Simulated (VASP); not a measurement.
Set up this calculation in VASP 6.6.1, as the native input.

| Property | Result |
| --- | --- |
| Task | md scan |
| Functional | PBEsol |
| Potentials or basis | VASP PAW PBE potentials, release 64 (Se, Ca_sv) |
| Cutoff | 350 eV |
| k mesh | 7 × 7 × 7 |
| Occupations | gaussian, width 0.03 eV |
| Spin | no spin polarisation |
| Mode name | optical mode at Gamma along x |
| Step ang | 0.02 |
| Start ang | -0.08 |
| Mode mass amu | 26.5857 |
| Ladder | scan |
| Ladder role | point |
| Ladder axis | k_mesh |
| Ladder value | 7 × 7 × 7 |
| Further INCAR settings | ALGO = Normal; EDIFF = 1e-07; ISYM = 0; IBRION = 0; POTIM = 1; NSW = 9 |

The structure of CaSe lies in POSCAR:

```
CaSe
1.0
    0.0000000000      2.9560000000      2.9560000000
    2.9560000000      0.0000000000      2.9560000000
    2.9560000000      2.9560000000      0.0000000000
Se Ca
1 1
Direct
    0.5045554979      0.4954445021      0.4954445021
   -0.0089763018      0.0089763018      0.0089763018

    0.0067330259   0.0000000000   0.0000000000
   -0.0132669741   0.0000000000   0.0000000000
```

The input as run:

INCAR

```
SYSTEM = CaSe
GGA = PS ; PREC = Accurate
ENCUT = 350 ; EDIFF = 1E-7
ALGO = Normal ; LREAL = .FALSE.
LASPH = .TRUE. ; ISMEAR = 0
SIGMA = 0.03 ; ISYM = 0
LWAVE = .FALSE. ; LCHARG = .FALSE.
IBRION = 0 ; SMASS = -2
POTIM = 1 ; NSW = 9
NELMIN = 4 ; KPAR = 2
```

KPOINTS

```
Automatic mesh
0
Gamma
  7 7 7
  0 0 0
```

Potentials or basis: VASP PAW PBE potentials, release 64 (Se, Ca_sv).

Launch:

```console
$ cat potpaw_PBE.64/Se/POTCAR potpaw_PBE.64/Ca_sv/POTCAR > POTCAR
$ mpirun -np 2 vasp_std > vasp.out
```

Run time: 110 s on 2 MPI ranks on Intel(R) Xeon(R) Platinum 8259CL CPU @ 2.50GHz (Skylake/Cascade Lake) (shared host), peak memory 0.26 GiB a rank.
